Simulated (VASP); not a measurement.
# CuPt (R-3m) in VASP: relaxation of cell and atoms with PBEsol

Aim: the relaxation of cell and atoms of CuPt with PBEsol.

Program: VASP 6.6.1. These are calculated values, not measurements. Logs are shortened: lines on timing, memory, paths and dates and some standing lists are left out, and cuts for length are marked.

**1. The cell of the first run**

The structure is trigonal, space group R-3m (No. 166). Conventional cell: a = 2.740 Å, b = 2.740 Å, c = 12.930 Å, α = 90.00°, β = 90.00°, γ = 120.00°. Within 3.5 Å of Cu (site symmetry -3m) lie 6 Pt at 2.67 Å and 6 Cu at 2.74 Å. Within 3.5 Å of Pt (site symmetry -3m) lie 6 Cu at 2.67 Å and 6 Pt at 2.74 Å.

**2. Relaxation of cell and atoms, PBEsol**

The input, INCAR:

```
ALGO     = Normal         # electronic algorithm
EDIFF    = 1E-6           # SCF threshold, eV
EDIFFG   = -0.005         # ionic threshold
ENCUT    = 600            # plane-wave cutoff, eV
GGA      = PS             # functional
IBRION   = 2              # ionic algorithm
ISIF     = 3              # what is computed and relaxed
ISMEAR   = 0              # smearing method
LASPH    = T              # aspherical terms in the spheres
LCHARG   = F              # write CHGCAR
LREAL    = F              # projectors in reciprocal space
LWAVE    = F              # write WAVECAR
NELM     = 100            # most SCF steps
NSW      = 70             # ionic steps
PREC     = Accurate       # precision mode
SIGMA    = 0.1            # smearing width, eV
```

The input, KPOINTS:

```
k-points
0
Gamma
  18 18 18
```

The input, POSCAR:

```
CuPt
1.0
    1.3700876880      0.7910204955      4.3101251698
   -1.3700876880      0.7910204955      4.3101251698
    0.0000000000     -1.5820409910      4.3101251698
Cu Pt
1 1
Direct
    0.0000000000      0.0000000000      0.0000000000
    0.5000000000      0.5000000000      0.5000000000
```

Potentials or basis: VASP PAW PBE potentials, release 64 (Cu, Pt).

The run is started by

```
> cat potpaw_PBE.64/Cu/POTCAR potpaw_PBE.64/Pt/POTCAR > POTCAR
> mpirun -np 1 vasp_std > vasp.out
```

OUTCAR:

```text
EDIFF = 1E-6
   EDIFFG = -0.005
   ENCUT = 600
   GGA = PS
   IBRION = 2
   ISIF = 3
   ISMEAR = 0
   LASPH = T
   LREAL = F
   NELM = 100
   NSW = 70
   PREC = Accurate

 ion  position               nearest neighbor table
   1  0.000  0.000  0.000-   2 2.67   2 2.67   2 2.67   2 2.67   2 2.67   2 2.67
   2  0.500  0.500  0.500-   1 2.67   1 2.67   1 2.67   1 2.67   1 2.67   1 2.67

  LATTYP: Found a trigonal (rhomboedric) cell.
 ALAT       =     4.5912996718
 COS(alpha) =     0.8219034760

  Lattice vectors:

 A1 = (   1.3700876880,   0.7910204955,   4.3101251698)
 A2 = (  -1.3700876880,   0.7910204955,   4.3101251698)
 A3 = (   0.0000000000,  -1.5820409910,   4.3101251698)

Analysis of symmetry for initial positions (statically):
=====================================================================
 Subroutine PRICEL returns:
 Original cell was already a primitive cell.

 Routine SETGRP: Setting up the symmetry group for a
 trigonal (rhombohedral) supercell.

 Subroutine GETGRP returns: Found 12 space group operations
 (whereof 12 operations were pure point group operations)
 out of a pool of 12 trial point group operations.

The static configuration has the point symmetry D_3d.

Analysis of symmetry for dynamics (positions and initial velocities):
=====================================================================
 Subroutine PRICEL returns:
 Original cell was already a primitive cell.

 Routine SETGRP: Setting up the symmetry group for a
 trigonal (rhombohedral) supercell.

 Subroutine GETGRP returns: Found 12 space group operations
 (whereof 12 operations were pure point group operations)
 out of a pool of 12 trial point group operations.

The dynamic configuration has the point symmetry D_3d.

 Subroutine INISYM returns: Found 12 space group operations
 (whereof 12 operations are pure point group operations),
 and found     1 'primitive' translations

----------------------------------------------------------------------------------------

                                     Primitive cell

  volume of cell :      28.0270

  direct lattice vectors                    reciprocal lattice vectors
     1.370087688  0.791020495  4.310125170     0.364940145  0.210698291  0.077337274
    -1.370087688  0.791020495  4.310125170    -0.364940145  0.210698291  0.077337274
     0.000000000 -1.582040991  4.310125170     0.000000000 -0.421396582  0.077337274

  length of vectors
     4.591299672  4.591299672  4.591299672     0.428434515  0.428434515  0.428434515

  position of ions in fractional coordinates (direct lattice)
     0.000000000  0.000000000  0.000000000
     0.500000000  0.500000000  0.500000000

  ion indices of the primitive-cell ions
   primitive index   ion index
                 1           1
                 2           2

----------------------------------------------------------------------------------------

 KPOINTS: k-points

Automatic generation of k-mesh.
 Grid dimensions read from file:
 generate k-points for:   18   18   18

 Generating k-lattice:

  Cartesian coordinates                     Fractional coordinates (reciprocal lattice)
     0.020274453  0.011705461  0.004296515     0.055555556  0.000000000 -0.000000000
    -0.020274453  0.011705461  0.004296515     0.000000000  0.055555556 -0.000000000
     0.000000000 -0.023410921  0.004296515    -0.000000000 -0.000000000  0.055555556

  Length of vectors
     0.023801917  0.023801917  0.023801917

  Shift w.r.t. Gamma in fractional coordinates (k-lattice)
     0.000000000  0.000000000  0.000000000

 Subroutine IBZKPT returns following result:
 ===========================================

 Found    580 irreducible k-points:

 Following reciprocal coordinates:
            Coordinates               Weight
  0.000000  0.000000  0.000000      1.000000
  0.055556  0.000000 -0.000000      6.000000
  0.111111  0.000000 -0.000000      6.000000
  0.166667 -0.000000 -0.000000      6.000000
  0.222222  0.000000 -0.000000      6.000000
  0.277778 -0.000000 -0.000000      6.000000
[... 16 lines left out ...]
 -0.277778  0.055556  0.000000     12.000000
 -0.222222  0.055556  0.000000     12.000000
 [... further k-points ...]
   k-points           NKPTS =    580   k-points in BZ     NKDIM =    580   number of bands    NBANDS=     14
   number of dos      NEDOS =    301   number of ions     NIONS =      2
   total plane-waves  NPLWV =  64000
   dimension x,y,z NGX =    40 NGY =   40 NGZ =   40
   dimension x,y,z NGXF=    80 NGYF=   80 NGZF=   80
   ions per type =               1   1
   NGX,Y,Z   is equivalent  to a cutoff of  14.48, 14.48, 14.48 a.u.
   NGXF,Y,Z  is equivalent  to a cutoff of  28.97, 28.97, 28.97 a.u.
 SYSTEM =  unknown system
   PREC   = accura    normal or accurate (medium, high low for compatibility)
   ISTART =      0    job   : 0-new  1-cont  2-samecut
   ICHARG =      2    charge: 1-file 2-atom 10-const
   ISPIN  =      1    spin polarized calculation?
   LNONCOLLINEAR =      F non collinear calculations
   LSORBIT =      F    spin-orbit coupling
   LASPH  =      T    aspherical Exc in radial PAW
   ENCUT  =  600.0 eV  44.10 Ry    6.64 a.u.   9.17  9.17  9.17*2*pi/ulx,y,z
   NELM   =    100;   NELMIN=  2; NELMDL= -5     # of ELM steps
   EDIFF  = 0.1E-05   stopping-criterion for ELM
   LREAL  =      F    real-space projection
   EDIFFG = -.5E-02   stopping-criterion for IOM
   NSW    =     70    number of steps for IOM
   IBRION =      2    ionic relax: 0-MD 1-quasi-New 2-CG
   NFREE  =      1    steps in history (QN), initial steepest desc. (CG)
   ISIF   =      3    stress and relaxation
   ISYM   =      2    0-nonsym 1-usesym 2-fastsym
   POTIM  = 0.5000    time-step for ionic-motion
   TEBEG  =    0.0;   TEEND  =   0.0 temperature during run
   PSTRESS=    0.0 pullay stress
   NELECT =      21.0000    total number of electrons
   NUPDOWN=      -1.0000    fix difference up-down
   EMIN   =  10.00;   EMAX   =-10.00  energy-range for DOS
   EFERMI =   0.00;   METHOD = LEGACY
   ISMEAR =     0;   SIGMA  =   0.10  broadening in eV -4-tet -1-fermi 0-gaus
   EFERMI_NEDOS =   21; number of points for ismear=-14 and -15
   IALGO  =     38    algorithm
   IMIX   =      4    mixing-type and parameters
     AMIX     =   0.40;   BMIX     =  1.00
     AMIX_MAG =   1.60;   BMIX_MAG =  1.00
  volume/ion in A,a.u.               =      14.01        94.57
  Fermi-wavevector in a.u.,A,eV,Ry     =   1.486924  2.809879 30.081717  2.210944
  Thomas-Fermi vector in A             =   2.600150
   LORBIT       =      0    0 simple, 1 ext, 2 COOP (PROOUT), +10 PAW based schemes
   GGA     = PS    functional components
   LHFCALC =     F    Hartree Fock is set to
   AEXX    =    0.0000 exact exchange contribution
   IVDW    =     0    specifies the selected vdW correction
   LEPSILON=     F    determine dielectric tensor
   LRPA    =     F    only Hartree local field effects (RPA)
 conjugate gradient relaxation of ions
 non-spin polarized calculation
 Gauss-broadening in eV      SIGMA  =   0.10
  energy-cutoff  :      600.00
  volume of cell :       28.03
 maximum number of plane-waves:       961
 NGX is ok and might be reduce to    40
   NGX = 19   NGY = 19   NGZ = 19

--------------------------------------- Ionic step        1  -------------------------------------------

 number of electron      21.0000001 magnetization

 Free energy of the ion-electron system (eV)
  ---------------------------------------------------
  ext. energy  EPLUGINS =         0.00000000
  ---------------------------------------------------
  free energy    TOTEN  =       -11.55006810 eV

  energy without entropy =      -11.54281322  energy(sigma->0) =      -11.54644066

------------------------ aborting loop because EDIFF is reached ----------------------------------------

  FORCE on cell =-STRESS in cart. coord.  units (eV):
  Direction    XX          YY          ZZ          XY          YZ          ZX
  --------------------------------------------------------------------------------------
  -------------------------------------------------------------------------------------
  Total       -1.6070363     -1.6070363     -1.5260994      0.0000000      0.0000000      0.0000000
  in kB      -91.8668925    -91.8668925    -87.2401017      0.0000000      0.0000000      0.0000000
  external PRESSURE =     -90.3246289 kB  Pullay stress =       0.0000000 kB
[... 21 lines left out ...]
  energy  without entropy=      -11.5428132203  energy(sigma->0) =      -11.54644066

--------------------------------------- Ionic step        2  -------------------------------------------

 number of electron      21.0000003 magnetization

 E-fermi :  10.6313     XC(G=0): -13.7314

 val. band max:       10.6310916215   @ k =  -0.2778   0.1111   0.1111
 cond. band min:      10.6320658309   @ k =  -0.2778   0.1111   0.0556
 fundamental gap:      0.0009742094
 Fermi energy:        10.6313233085

 k-point     1 :       0.0000    0.0000    0.0000
  band No.  band energies     occupation
      1      -0.0044      2.00000
      2       3.5600      2.00000
      3       6.4024      2.00000
      4       6.4024      2.00000
      5       7.4932      2.00000
      6       7.4932      2.00000
      7       7.6260      2.00000
      8       8.6501      2.00000
      9       8.6501      2.00000
     10      10.0894      2.00000
     11      10.2632      2.00000
     12      10.2632      2.00000
     13      16.9578      0.00000
     14      25.9168      0.00000
[... 375 lines left out ...]
 k-point    24 :      -0.2222    0.0556    0.0000
  band No.  band energies     occupation
      1       2.1984      2.00000
      2       4.7044      2.00000
      3       5.8047      2.00000
      4       6.0418      2.00000
      5       7.5122      2.00000
      6       7.5468      2.00000
      7       7.8604      2.00000
      8       8.1407      2.00000
      9       8.4759      2.00000
     10       9.2470      2.00000
     11       9.7318      2.00000
     12      14.9487      0.00000
     13      17.7083      0.00000
     14      22.1943      0.00000

 [... further k-points ...]

------------------------ aborting loop because EDIFF is reached ----------------------------------------

  FORCE on cell =-STRESS in cart. coord.  units (eV):
  Direction    XX          YY          ZZ          XY          YZ          ZX
  --------------------------------------------------------------------------------------
  -------------------------------------------------------------------------------------
  Total        3.2555106      3.2555106      2.9045113      0.0000000      0.0000000     -0.0000000
  in kB      209.1129856    209.1129856    186.5670577      0.0000000      0.0000000     -0.0000000
  external PRESSURE =     201.5976763 kB  Pullay stress =       0.0000000 kB
[... 237 lines left out ...]
  energy  without entropy=      -11.5775995430  energy(sigma->0) =      -11.58117554

--------------------------------------- Ionic step        9  -------------------------------------------

 number of electron      20.9999997 magnetization

 Free energy of the ion-electron system (eV)
  ---------------------------------------------------
  ext. energy  EPLUGINS =         0.00000000
  ---------------------------------------------------
  free energy    TOTEN  =       -11.58476216 eV

  energy without entropy =      -11.57763216  energy(sigma->0) =      -11.58119716

 E-fermi :   9.3837     XC(G=0): -13.2971

 val. band max:        9.3805658102   @ k =  -0.4444  -0.4444   0.0556
 cond. band min:       9.3837738378   @ k =   0.3889   0.2778  -0.0000
 fundamental gap:      0.0032080277
 Fermi energy:         9.3836739747

 k-point     1 :       0.0000    0.0000    0.0000
  band No.  band energies     occupation
      1      -0.4963      2.00000
      2       3.0031      2.00000
      3       5.6049      2.00000
      4       5.6049      2.00000
      5       6.5653      2.00000
      6       6.5653      2.00000
      7       6.7081      2.00000
      8       7.6062      2.00000
      9       7.6062      2.00000
     10       9.0372      2.00000
     11       9.0372      2.00000
     12       9.1264      1.99973
     13      15.2439      0.00000
     14      24.7704      0.00000
[... 375 lines left out ...]
 k-point    24 :      -0.2222    0.0556    0.0000
  band No.  band energies     occupation
      1       1.5794      2.00000
      2       4.0726      2.00000
      3       5.0749      2.00000
      4       5.2898      2.00000
      5       6.5974      2.00000
      6       6.6181      2.00000
      7       6.9122      2.00000
      8       7.1523      2.00000
      9       7.4612      2.00000
     10       8.1416      2.00000
     11       8.5729      2.00000
     12      13.5178      0.00000
     13      16.0609      0.00000
     14      20.4354      0.00000

 [... further k-points ...]

------------------------ aborting loop because EDIFF is reached ----------------------------------------

  FORCE on cell =-STRESS in cart. coord.  units (eV):
  Direction    XX          YY          ZZ          XY          YZ          ZX
  --------------------------------------------------------------------------------------
  -------------------------------------------------------------------------------------
  Total        0.0061513      0.0061513     -0.0004860      0.0000000     -0.0000000      0.0000000
  in kB        0.3673639      0.3673639     -0.0290220      0.0000000     -0.0000000      0.0000000
  external PRESSURE =       0.2352353 kB  Pullay stress =       0.0000000 kB
[... 17 lines left out ...]
  FREE ENERGIE OF THE ION-ELECTRON SYSTEM (eV)
  ---------------------------------------------------
  free  energy   TOTEN  =       -11.5847621573 eV

  energy  without entropy=      -11.5776321571  energy(sigma->0) =      -11.58119716

 reached required accuracy - stopping structural energy minimisation
```

Run time: 61 min. Hardware: 1 thread of Intel Xeon Platinum 8259CL at 2.50GHz (Skylake/Cascade Lake), shared host; peak memory 0.55 GiB.

What came out:

| Property | Result |
| --- | --- |
| Free energy | -11.5848 eV |
| Relaxed volume | 13.41 Å³/atom |
| Relaxed cell | a = 4.523 Å, b = 4.523 Å, c = 4.523 Å, α = 34.74°, β = 34.74°, γ = 34.74° |
| Space group after relaxing (to 0.1 Å) | R-3m (No. 166) |
| Energy gained by relaxing | 17.3 meV/atom |
| Ionic steps | 9 |
| Pressure after relaxing | 0.0 GPa |
| Band gap on the k mesh | zero (an odd number of electrons rules out a gap without spin polarisation) |

The path:
| step | energy change (eV) | largest force (eV/Å) | pressure (GPa) | volume (Å³) |
| --- | --- | --- | --- | --- |
| 1 | 0.0000 | 0.0000 | -9.03 | 28.03 |
| 2 | 0.0759 | 0.0000 | 20.16 | 24.94 |
| 3 | -0.0346 | 0.0000 | -0.21 | 26.86 |
| 4 | -0.0347 | 0.0000 | -0.04 | 26.84 |
| 5 | -0.0347 | 0.0000 | 0.16 | 26.81 |
| 6 | -0.0347 | 0.0000 | -0.17 | 26.86 |
| 7 | -0.0347 | 0.0000 | -0.11 | 26.84 |
| 8 | -0.0347 | 0.0000 | -0.07 | 26.84 |
| 9 | -0.0347 | 0.0000 | 0.02 | 26.83 |

Final structure:
```yaml
crystal:
  lattice:
    - [1.35053, 0.77973, 4.24597]
    - [-1.35053, 0.77973, 4.24597]
    - [0.00000, -1.55946, 4.24597]
  atoms:
    - { symbol: Cu, position: [0.00000, 0.00000, 0.00000] }
    - { symbol: Pt, position: [0.50000, 0.50000, 0.50000] }
```

Levels at points of the mesh, in eV from the Fermi level:
| k point | band 9 | band 10 | band 11 | band 12 | band 13 | band 14 |
| --- | --- | --- | --- | --- | --- | --- |
| (0.00, 0.00, 0.00) | -1.78 | -0.35 | -0.35 | -0.26 | 5.86 | 15.39 |
| (0.50, 0.00, 0.00) | -1.41 | 0.53 | 0.97 | 3.46 | 6.44 | 8.82 |
| (0.50, 0.50, 0.00) | -0.48 | -0.17 | 0.56 | 1.78 | 5.31 | 8.62 |
| (0.50, 0.50, 0.50) | -1.93 | -1.93 | -1.04 | -1.04 | 12.36 | 15.84 |

Caveat: the PAW data sets were made with another functional, which shifts forces and pressure a little; spin-orbit coupling is left out, which moves the levels of the heavy elements.
